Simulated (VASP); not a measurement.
Wanted: the native input for a VASP 6.6.1 run.

| Property | Result |
| --- | --- |
| Task | single point |
| Functional | PBE |
| Potentials or basis | VASP PAW PBE potentials, release 64 (K_sv, Sc_sv, O) |
| Cutoff | 520 eV |
| k mesh | 7 × 6 × 7 |
| Occupations | fermi-dirac, width 0.05 eV |
| Spin | no spin polarisation |
| Further INCAR settings | ALGO = Normal; EDIFF = 1e-07; NBANDS = 27 |

The structure of KScO3 lies in POSCAR:

```
KScO3
1.0
    4.3226787300     -0.3140878000     -0.5380655400
   -0.3140878000      4.2380792600      0.0403162600
   -0.5380655400      0.0403162600      4.1840750900
K Sc O
1 1 3
Direct
    0.9984197700      0.0014128000      0.9983622000
    0.4982420400      0.4974347000      0.4977750000
    0.5008100300      0.5060965700      0.0067054600
    0.5035427800      0.9975521000      0.4996408900
    0.9989853900      0.4975038400      0.4975164500
```

The cell comes from a database or a generator and needn't be the stable form of this composition.

The cell isn't the ideal one: all atoms moved at random, sigma 0.02 Å a component, cell strained at random, sigma 0.1.

These files were run (other wordings do the same):

INCAR

```
SYSTEM = KScO3
ALGO = Normal
EDIFF = 1E-7
ENCUT = 520
GGA = PE
ISIF = 2
ISMEAR = -1
LASPH = .True.
LCHARG = .False.
LREAL = .False.
LWAVE = .False.
NBANDS = 27
NELM = 100
PREC = Accurate
SIGMA = 0.05
```

KPOINTS

```
k-points
0
Gamma
  7 6 7
  0 0 0
```

Potentials or basis: VASP PAW PBE potentials, release 64 (K_sv, Sc_sv, O).

Launch:

```console
$ cat potpaw_PBE.64/K_sv/POTCAR potpaw_PBE.64/Sc_sv/POTCAR potpaw_PBE.64/O/POTCAR > POTCAR
$ mpirun -np 1 vasp_std > vasp.out
```

It gave:

```yaml
Pressure: -2.4 GPa
Largest_force: 0.351 eV/Å
Band_gap_on_the_k_mesh: none (metal or under the smearing width)
```

Wall time 6.3 min on 1 thread of AMD EPYC 7R43 64-Core Processor (Zen 3), on a shared host, peak memory 0.36 GiB.
